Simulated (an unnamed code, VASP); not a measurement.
**SnSe: VASP beside the unnamed code**

Wanted: the spread between two codes on one cell, functional and k mesh.

Program: the unnamed code. Level of theory: plane waves, with VASP 6.6.1 beside it; single point at LDA. Results are calculated unless marked as measured.

### 1. Starting point

Symmetry: Fm-3m, No. 225, cubic system. The conventional cell has a = 6.020 Å, b = 6.020 Å, c = 6.020 Å, α = 90.00°, β = 90.00°, γ = 90.00°. Nearest to Sn lie 6 Se at 3.01 Å. Nearest to Se lie 6 Sn at 3.01 Å. Farther neighbours and most contacts between anions are not listed.

### 2. VASP: single point, LDA

With cell and atoms fixed, the geometry can't cause a difference; cores, projectors, grids and the points listed under the comparison can.

Lines of VASP's logs that name or quote its potential files are left out.

INCAR

```
SYSTEM = SnSe
PREC = Accurate
ENCUT = 400
EDIFF = 1E-05
NELM = 100
ISMEAR = 0
SIGMA = 0.05
LREAL = .FALSE.
ALGO = Normal
GGA = CA
NBANDS = 49
LWAVE = .FALSE.
LCHARG = .FALSE.
KPAR = 8
ICORELEVEL = 1
```

POSCAR

```
SnSe
1.0
    0.0000000000     -6.0200000000      0.0000000000
   -6.0200000000      0.0000000000      0.0000000000
    0.0000000000      0.0000000000     -6.0200000000
Sn Sn Se
1 3 4
Direct
    0.5000000000      0.0000000000      0.5000000000
    0.0000000000      0.5000000000      0.5000000000
    0.5000000000      0.5000000000      0.0000000000
    0.0000000000      0.0000000000      0.0000000000
    0.0000000000      0.5000000000      0.0000000000
    0.5000000000      0.0000000000      0.0000000000
    0.0000000000      0.0000000000      0.5000000000
    0.5000000000      0.5000000000      0.5000000000
```

KPOINTS

```
Automatic mesh
0
Gamma
4 4 4
0 0 0
```

The projector-augmented-wave data sets are Sn_d, Sn_d and Se (PBE family, release 64).

On the command line:

```
mpirun -np 8 vasp_std
```

Numbers of over 12 decimals in the logs are rounded to 6 here.

Log:

```text
[banner, memory and clock lines left out]
running    8 mpi-ranks, on    1 nodes
 distrk:  each k-point on    1 cores,    8 groups
 distr:  one band on    1 cores,    1 groups

 POSCAR found type information on POSCAR SnSnSe
 POSCAR found :  3 types and       8 ions
|                                                                             |
|           W    W    AA    RRRRR   N    N  II  N    N   GGGG   !!!           |
|           W    W   A  A   R    R  NN   N  II  NN   N  G    G  !!!           |
|           W    W  A    A  R    R  N N  N  II  N N  N  G       !!!           |
|           W WW W  AAAAAA  RRRRR   N  N N  II  N  N N  G  GGG   !            |
|           WW  WW  A    A  R   R   N   NN  II  N   NN  G    G                |
|           W    W  A    A  R    R  N    N  II  N    N   GGGG   !!!           |
|                                                                             |
|     For optimal performance we recommend to set                             |
|       NCORE = 2 up to number-of-cores-per-socket                            |
|     NCORE specifies how many cores store one orbital (NPAR=cpu/NCORE).      |
|     This setting can greatly improve the performance of VASP for DFT.       |
|     The default, NCORE=1 might be grossly inefficient on modern             |
|     multi-core architectures or massively parallel machines. Do your        |
|     Unfortunately you need to use the default for GW and RPA                |
|     calculations (for HF NCORE is supported but not extensively tested      |
|     yet).                                                                   |
|                                                                             |

|                                                                             |
|               ----> ADVICE to this user running VASP <----                  |
|                                                                             |
|     You enforced a specific xc type in the INCAR file but a different       |
|     [... a line on the potential file left out ...]
|     I HOPE YOU KNOW WHAT YOU ARE DOING!                                     |
|                                                                             |

 LDA part: xc-table for (Slater(with rela. corr.)+CA(PZ))
 , standard interpolation
 POSCAR, INCAR and KPOINTS ok, starting setup
 FFT: planning ... GRIDC
 FFT: planning ... GRID_SOFT
 FFT: planning ... GRID
 WAVECAR not read
 entering main loop
       N       E                     dE             d eps       ncg     rms          rms(c)
DAV:   1     0.776397138576E+03    0.77640E+03   -0.31460E+04  1028   0.174E+03
DAV:   2     0.915931645452E+02   -0.68480E+03   -0.66576E+03  1004   0.512E+02
DAV:   3    -0.306353197333E+02   -0.12223E+03   -0.11644E+03  1162   0.187E+02
DAV:   4    -0.385409623196E+02   -0.79056E+01   -0.77576E+01  1172   0.487E+01
DAV:   5    -0.388180005619E+02   -0.27704E+00   -0.27659E+00  1323   0.930E+00    0.565E+00
DAV:   6    -0.380605495536E+02    0.75745E+00   -0.16791E+00  1293   0.691E+00    0.343E+00
DAV:   7    -0.380553068814E+02    0.52427E-02   -0.42756E-01  1168   0.238E+00    0.151E+00
DAV:   8    -0.380516368061E+02    0.36701E-02   -0.41618E-02  1268   0.111E+00    0.259E-01
DAV:   9    -0.380502604897E+02    0.13763E-02   -0.73993E-03  1146   0.473E-01    0.698E-02
DAV:  10    -0.380503277309E+02   -0.67241E-04   -0.75333E-04  1355   0.157E-01    0.264E-02
DAV:  11    -0.380503335154E+02   -0.57845E-05   -0.40518E-05   914   0.337E-02
   1 F= -.38050334E+02 E0= -.38050334E+02  d E =-.583789E-13
```

Parts of OUTCAR (step 2):

```text
ion  position               nearest neighbor table
   1  0.500  0.000  0.500-   6 3.01   7 3.01   8 3.01   6 3.01   8 3.01   7 3.01
   2  0.000  0.500  0.500-   5 3.01   7 3.01   8 3.01   5 3.01   7 3.01   8 3.01
   3  0.500  0.500  0.000-   5 3.01   6 3.01   8 3.01   8 3.01   6 3.01   5 3.01
   4  0.000  0.000  0.000-   5 3.01   6 3.01   7 3.01   7 3.01   5 3.01   6 3.01
   5  0.000  0.500  0.000-   2 3.01   3 3.01   4 3.01   2 3.01   4 3.01   3 3.01
   6  0.500  0.000  0.000-   1 3.01   3 3.01   4 3.01   1 3.01   3 3.01   4 3.01
   7  0.000  0.000  0.500-   1 3.01   2 3.01   4 3.01   4 3.01   2 3.01   1 3.01
   8  0.500  0.500  0.500-   1 3.01   2 3.01   3 3.01   3 3.01   1 3.01   2 3.01

  LATTYP: Found a simple cubic cell.
 ALAT       =     6.0200000000

 Subroutine GETGRP returns: Found 48 space group operations
 (whereof 16 operations were pure point group operations)

The static configuration has the point symmetry D_4h.
 The point group associated with its full space group is O_h .

 Found     10 irreducible k-points:

   k-points           NKPTS =     10   k-points in BZ     NKDIM =     10   number of bands    NBANDS=     49

   dimension x,y,z NGX =    40 NGY =   40 NGZ =   40
   dimension x,y,z NGXF=    80 NGYF=   80 NGZF=   80

   ENCUT  =  400.0 eV  29.40 Ry    5.42 a.u.   9.82  9.82  9.82*2*pi/ulx,y,z

   NELECT =      80.0000    total number of electrons

 k-points in reciprocal lattice and weights: Automatic mesh
   0.00000000  0.00000000  0.00000000       0.016
   0.25000000  0.00000000  0.00000000       0.094
   0.50000000  0.00000000  0.00000000       0.047
   0.25000000  0.25000000  0.00000000       0.188
   0.50000000  0.25000000  0.00000000       0.188
   0.50000000  0.50000000  0.00000000       0.047
   0.25000000  0.25000000  0.25000000       0.125
   0.50000000  0.25000000  0.25000000       0.188
   0.50000000  0.50000000  0.25000000       0.094
   0.50000000  0.50000000  0.50000000       0.016

 the core state eigenenergies are
   1-  1s -28998.0006  2s  -4369.4505  2p  -3921.0816  3s   -835.5623  3p   -689.1113
       3d   -463.8366  4s   -124.2803  4p    -80.0363
   2-  1s -28998.0006  2s  -4369.4505  2p  -3921.0816  3s   -835.5624  3p   -689.1114
       3d   -463.8367  4s   -124.2803  4p    -80.0363
   3-  1s -28998.0006  2s  -4369.4505  2p  -3921.0816  3s   -835.5624  3p   -689.1114
       3d   -463.8367  4s   -124.2803  4p    -80.0363
   4-  1s -28998.0006  2s  -4369.4505  2p  -3921.0816  3s   -835.5624  3p   -689.1114
       3d   -463.8367  4s   -124.2803  4p    -80.0363
   5-  1s -12492.2111  2s  -1595.7267  2p  -1402.0750  3s   -202.4060  3p   -141.8781
       3d    -42.0671
   6-  1s -12492.2102  2s  -1595.7259  2p  -1402.0742  3s   -202.4054  3p   -141.8775
       3d    -42.0665
   7-  1s -12492.2102  2s  -1595.7259  2p  -1402.0742  3s   -202.4054  3p   -141.8775
       3d    -42.0665
   8-  1s -12492.2102  2s  -1595.7259  2p  -1402.0742  3s   -202.4054  3p   -141.8775
       3d    -42.0665

 E-fermi :   5.4206

 k-point     1 :       0.0000    0.0000    0.0000
  band No.  band energies     occupation
    ...
     36       1.6408      2.00000
     37       1.6408      2.00000
     38       3.1002      2.00000
     39       3.1002      2.00000
     40       3.1002      2.00000
     41       8.2570      0.00000
     42       8.2570      0.00000
     43       8.2570      0.00000
     44       9.4935      0.00000
     45       9.4935      0.00000
    ...

 k-point     2 :       0.2500    0.0000    0.0000
  band No.  band energies     occupation
    ...
     36       2.8306      2.00000
     37       2.8306      2.00000
     38       2.8434      2.00000
     39       2.8434      2.00000
     40       4.0769      2.00000
     41       7.4766      0.00000
     42       8.4876      0.00000
     43       8.7281      0.00000
     44       8.7281      0.00000
     45       8.8663      0.00000
    ...

 k-point     3 :       0.5000    0.0000    0.0000
  band No.  band energies     occupation
    ...
     36       2.2944      2.00000
     37       3.5612      2.00000
     38       3.5612      2.00000
     39       4.4651      2.00000
     40       4.4652      2.00000
     41       6.6840      0.00000
     42       6.6840      0.00000
     43       7.3261      0.00000
     44       7.3261      0.00000
     45       9.1713      0.00000
    ...

  Total       -4.5975193     -4.5975193     -4.5975193      0.0000000      0.0000000     -0.0000000
  in kB      -33.7632828    -33.7632828    -33.7632828      0.0000000      0.0000000     -0.0000000
  external PRESSURE =     -33.7632828 kB  Pullay stress =       0.0000000 kB

  energy-cutoff  :      400.00
  volume of cell :      218.17
      direct lattice vectors                 reciprocal lattice vectors
     0.000000000 -6.020000000  0.000000000     0.000000000 -0.166112957  0.000000000
    -6.020000000  0.000000000  0.000000000    -0.166112957  0.000000000  0.000000000
     0.000000000  0.000000000 -6.020000000     0.000000000  0.000000000 -0.166112957

 POSITION                                       TOTAL-FORCE (eV/Angst)
 -----------------------------------------------------------------------------------
      0.00000     -3.01000     -3.01000         0.000000      0.000000      0.000000
     -3.01000      0.00000     -3.01000         0.000000      0.000000      0.000000
     -3.01000     -3.01000      0.00000         0.000000      0.000000      0.000000
      0.00000      0.00000      0.00000         0.000000      0.000000      0.000000
     -3.01000      0.00000      0.00000         0.000000      0.000000      0.000000
      0.00000     -3.01000      0.00000         0.000000      0.000000      0.000000
      0.00000      0.00000     -3.01000         0.000000      0.000000      0.000000
     -3.01000     -3.01000     -3.01000         0.000000      0.000000      0.000000
 -----------------------------------------------------------------------------------
    total drift:                               -0.000000      0.000000      0.000000

  FREE ENERGIE OF THE ION-ELECTRON SYSTEM (eV)
  ---------------------------------------------------
  free  energy   TOTEN  =       -38.0503335154 eV

  energy  without entropy=      -38.0503335154  energy(sigma->0) =      -38.05033352

[... 3 further parts left out ...]
```

The gap is read on the k-mesh alone, so it is an upper bound where the band edges lie off the mesh. These are scalar-relativistic Kohn-Sham levels of the ground state, with no core hole, so they are not binding energies. The PAW data sets were made with PBE, though LDA sets exist; this is a small mismatch.

### 3. The unnamed code: single point, LDA

The unnamed code runs on its default PAW (the set named soft_2) files.

The same cell, functional (in two slightly different forms), mesh and smearing now go to the unnamed code, which takes its cutoff from its data sets.

input.yaml

```yaml
crystal:
  lattice:
    - [0.0, -6.02, 0.0]
    - [-6.02, 0.0, 0.0]
    - [0.0, 0.0, -6.02]
  atoms:
    - { symbol: Sn, position: [0.5, 0.0, 0.5] }
    - { symbol: Sn, position: [0.0, 0.5, 0.5] }
    - { symbol: Sn, position: [0.5, 0.5, 0.0] }
    - { symbol: Sn, position: [0.0, 0.0, 0.0] }
    - { symbol: Se, position: [0.0, 0.5, 0.0] }
    - { symbol: Se, position: [0.5, 0.0, 0.0] }
    - { symbol: Se, position: [0.0, 0.0, 0.5] }
    - { symbol: Se, position: [0.5, 0.5, 0.5] }
hamiltonian:
  xc: lda
  pseudopotentials: { kind: paw }
kpoints:
  mp_grid: { grid: [4, 4, 4] }
scf:
  occupations: { method: gaussian, width: 0.05 }
  n_extra_bands: 6
output:
  forces: true
  stress: true
  eigenvalues: true
```

On the command line:

```
dft run input.yaml --threads 4 --pin off --max-ram 9216MiB --backend cpu --events-out ev --progress --plain --runs-dir out
```

Log:

```text
scf.n_extra_bands = 6 over 60 filled bands (N_el = 120.0): the run solves 66 bands
Engine: dft, x86_64-unknown-linux-gnu
Pseudopotentials: kind: paw
Pseudopotential: Sn, paw, valence charge 14, recommended cutoff 420 eV (normal), Sn.paw
Pseudopotential: Se, paw, valence charge 16, recommended cutoff 420 eV (normal), Se.paw
Functional definition: SPW92
  exchange = slater_x
  correlation = pw_c
Crystal: 8 atoms, lattice volume = 218.167 Å³
Basis set: ecut = 420 eV, 4337 PW (Γ)
Bands: 66, of which v1, the nominal top of the filled ones, is band 60 counted from 1 (59 counted from 0)
Symmetry: 192 space group operations
Space group: Fm-3m (ITA 225), of the structure as read, at distance tolerance 6.0e-5 Å
k-points: 10 of 64
Non-local potential: Sn, projectors of the file, l = 0: 2, l = 1: 2, l = 2: 2, l = 3: 2
Non-local potential: Se, projectors of the file, l = 0: 2, l = 1: 2, l = 2: 3, l = 3: 1
PAW form: soft (Blöchl's): semilocal exchange-correlation on the pseudo side does not see the compensation charge
PAW frozen core: Sn, regenerated for the run's functional, and the local potential with it (the file was generated under x = pbe(κ = 0.804, μ = 0.219515), c = pbe(β = 0.066725))
PAW frozen core: Se, regenerated for the run's functional, and the local potential with it (the file was generated under x = pbe(κ = 0.804, μ = 0.219515), c = pbe(β = 0.066725))
PAW one-centre angular grid: Sn, 590 points (default); XC on 64 Gauss nodes
PAW one-centre angular grid: Se, 590 points (default); XC on 64 Gauss nodes
Initial density: superposition of atomic densities (neutral atoms: chi_scale 0, normalization atom), corrected by the library's trained network
Initial wavefunctions: pseudopotential atomic-orbital guess
Functional: x = slater, c = lda
SCF iter   1: F=—  HF=-45054.434348 eV  |F-HF|=—  |Δ(HF+E_count)|=         —  Δρ=5.00e-3  dr2=3.42e-2  ethr=1.77e-3  ⟨swp⟩=5.7  Hψ=2383  notcnv=0
preconditioner: auto → Resta (q_TF=auto, 2.470 Å⁻¹)  ε∞=3.1  [insulator: Δε(μ)=0.625 eV  Ē_g=15.627 eV  σ=0.050 eV  W_gap=1.00  n_scr=56 (ndim 8)  ℏωp=22.5 eV  f_vac=0.015  D(μ)=0.00/eV (n_scr^D=0)  ε∞_Penn≈3.1]
SCF iter   2: F=—  HF=-45054.417082 eV  |F-HF|=—  |Δ(HF+E_count)|=   1.73e-2  Δρ=2.51e-3  dr2=7.07e-3  ethr=2.85e-5  ⟨swp⟩=3.0  Hψ=1232  notcnv=0  defer=13
SCF iter   3: F=—  HF=-45054.414529 eV  |F-HF|=—  |Δ(HF+E_count)|=   2.55e-3  Δρ=4.07e-4  dr2=5.07e-4  ethr=5.89e-6  ⟨swp⟩=2.0  Hψ=842  notcnv=0  defer=14
SCF iter   4: F=—  HF=-45054.414341 eV  |F-HF|=—  |Δ(HF+E_count)|=   1.89e-4  Δρ=1.54e-4  dr2=4.07e-5  ethr=4.23e-7  ⟨swp⟩=2.0  Hψ=1242  notcnv=0  defer=14
SCF iter   5: F=—  HF=-45054.414274 eV  |F-HF|=—  |Δ(HF+E_count)|=   6.64e-5  Δρ=2.17e-5  dr2=6.37e-7  ethr=3.39e-8  ⟨swp⟩=2.0  Hψ=1242  notcnv=0  defer=14
SCF iter   6: F=—  HF=-45054.414274 eV  |F-HF|=—  |Δ(HF+E_count)|=   2.96e-7  Δρ=1.11e-5  dr2=1.78e-7  ethr=8.33e-11  ⟨swp⟩=9.5  Hψ=3248  notcnv=0
SCF iter   7: F=-45054.414274 eV  HF=-45054.414274 eV  |F-HF|=1.31e-8  |Δ(HF+E_count)|=   1.06e-7  Δρ=2.95e-6  dr2=1.34e-8  ethr=8.33e-11  ⟨swp⟩=4.1  Hψ=2495  notcnv=0
SCF 1 converged in 7 iterations: F = -45054.414274 eV  dr2 = 1.34e-8
  greatest PAW one-centre occupation: 1.000 electrons in one spin orbital (limit 2), on the Se atom at site 7 (counted from 0), in its partial waves of l = 2
SCF converged after 7 iterations
Free energy (F): -45054.414274 eV
Harris-Foulkes:  -45054.414274 eV  (|F-HF|=1.31e-8)
Internal energy: -45054.414274 eV  (E = F + TS)
E sigma→0 (E₀):  -45054.414274 eV
Fermi energy:    8.943476 eV
--- Per-component energies (eV) ---
  E_band       = -1948.993460
  E_kinetic    = 1218.067259
  E_local      = -13351.676662  (includes V_loc(G=0)·N_el)
  E_nonlocal   = -2470.278099
  E_hartree    = 6994.083851
  E_xc         = -1932.726995
  E_vxc        = -789.884988  (∫ρ·V_xc dr)
  E_paw        = -23272.906369  (= ΣΔE_a)
  E_vpaw       = -543.377396  (= ΣTr[D̂ρ^β])
  E_aug_tail   = -0.002353  (compensation charges beyond the density's cutoff)
  E_ewald      = -12249.543947
  E_core_change = 10.569042  (= ΣΔE_core)
  E_smearing   = -0.000000  (= −TS)
  E_closure    = -0.000000  (closes the sum)
  Σ components = -45054.414274   (vs F -45054.414274, Δ=0.00e0)
--- Forces (eV/Å), atoms counted from 1 ---
  atom   1  Sn    -0.00000000     0.00000000    -0.00000000
  atom   2  Sn    -0.00000000     0.00000000    -0.00000000
  atom   3  Sn    -0.00000000     0.00000000    -0.00000000
  atom   4  Sn    -0.00000000     0.00000000    -0.00000000
  atom   5  Se    -0.00000000     0.00000000    -0.00000000
  atom   6  Se    -0.00000000     0.00000000    -0.00000000
  atom   7  Se    -0.00000000     0.00000000    -0.00000000
  atom   8  Se    -0.00000000     0.00000000    -0.00000000
  max |Σ_I F_I| component: 1.67e-28 eV/Å
--- Stress (GPa, compression-positive) ---
       -3.477447       0.000000      -0.000000
        0.000000      -3.477447       0.000000
       -0.000000       0.000000      -3.477447
  P = ⅓ Tr σ = -3.4774 GPa (-34.774 kbar)
--- Band table (eV; the first three rows and the last of 10) ---
  k-point 0: bands = [... 56 lower, 5.1194, 6.5740, 6.5740, 6.5740, 11.7446, 11.7446, 11.7446, 12.9590, ... 2 higher]
  k-point 1: bands = [... 56 lower, 6.2992, 6.3183, 6.3183, 7.5385, 10.9465, 11.9753, 12.1907, 12.1907, ... 2 higher]
  k-point 2: bands = [... 56 lower, 7.0257, 7.0257, 7.9249, 7.9249, 10.1529, 10.1529, 10.7870, 10.7870, ... 2 higher]
  k-point 9: bands = [... 56 lower, 8.6399, 8.6399, 8.6399, 8.6399, 9.2471, 9.2471, 9.2471, 9.2471, ... 2 higher]
```

Wall time 1.5 s (4 threads of Intel Xeon 6975P-C (Granite Rapids), shared host); peak memory 0.72 GiB; 5.4 s of CPU time.

Reading the cycles: dr2 is the Hartree energy of the density residual (eV), the measure of convergence; HF is the Harris–Foulkes estimate of the energy, which meets the free energy F at convergence.

The run ends at a pressure of -3.48 GPa.

### 4. Comparison

Known differences besides the PAW data sets themselves: the two LDA forms differ slightly; the data sets hold 120 valence electrons in the unnamed code (default PAW (the set named soft_2) files) and 80 in VASP; the cutoff is 420 eV in the unnamed code and 400 eV in VASP; the unnamed code makes its cores anew for this functional, VASP keeps those of its PBE data sets. Total energies have different zeros and are not compared.

The two programs side by side:

| quantity | unnamed code | VASP | difference |
| --- | --- | --- | --- |
| pressure (GPa) | -3.48 | -3.38 | -0.10 |
| gap on the k mesh (eV) | 0.607 | 0.629 | -0.022 |

The unnamed code's pressure holds a Pulay correction of 0.03 GPa; VASP's holds none.

### 5. What came out

| Quantity | Value |
| --- | --- |
| difference in gap on the k mesh (single point, LDA) | -0.022 eV |

**Reading.** The difference in gap on the k mesh is -0.022 eV (single point, LDA), within the 0.08 eV picked in this series as the mark of a large difference. How closely two codes agree says nothing of how well the functional describes the real material.

[Lines on the potential files, build, host, timing and source positions are cut from VASP's logs without a mark.]

[Logs are printed without paths, hosts, clocks, repeated set-up lines and the standing remarks that a program may print on its own settings, such as how far it seeks lower states.]

[Hosts, paths, dates, database ids (printed as entryN), source tags and the programs' standing remarks are cut or masked in the printed files.]
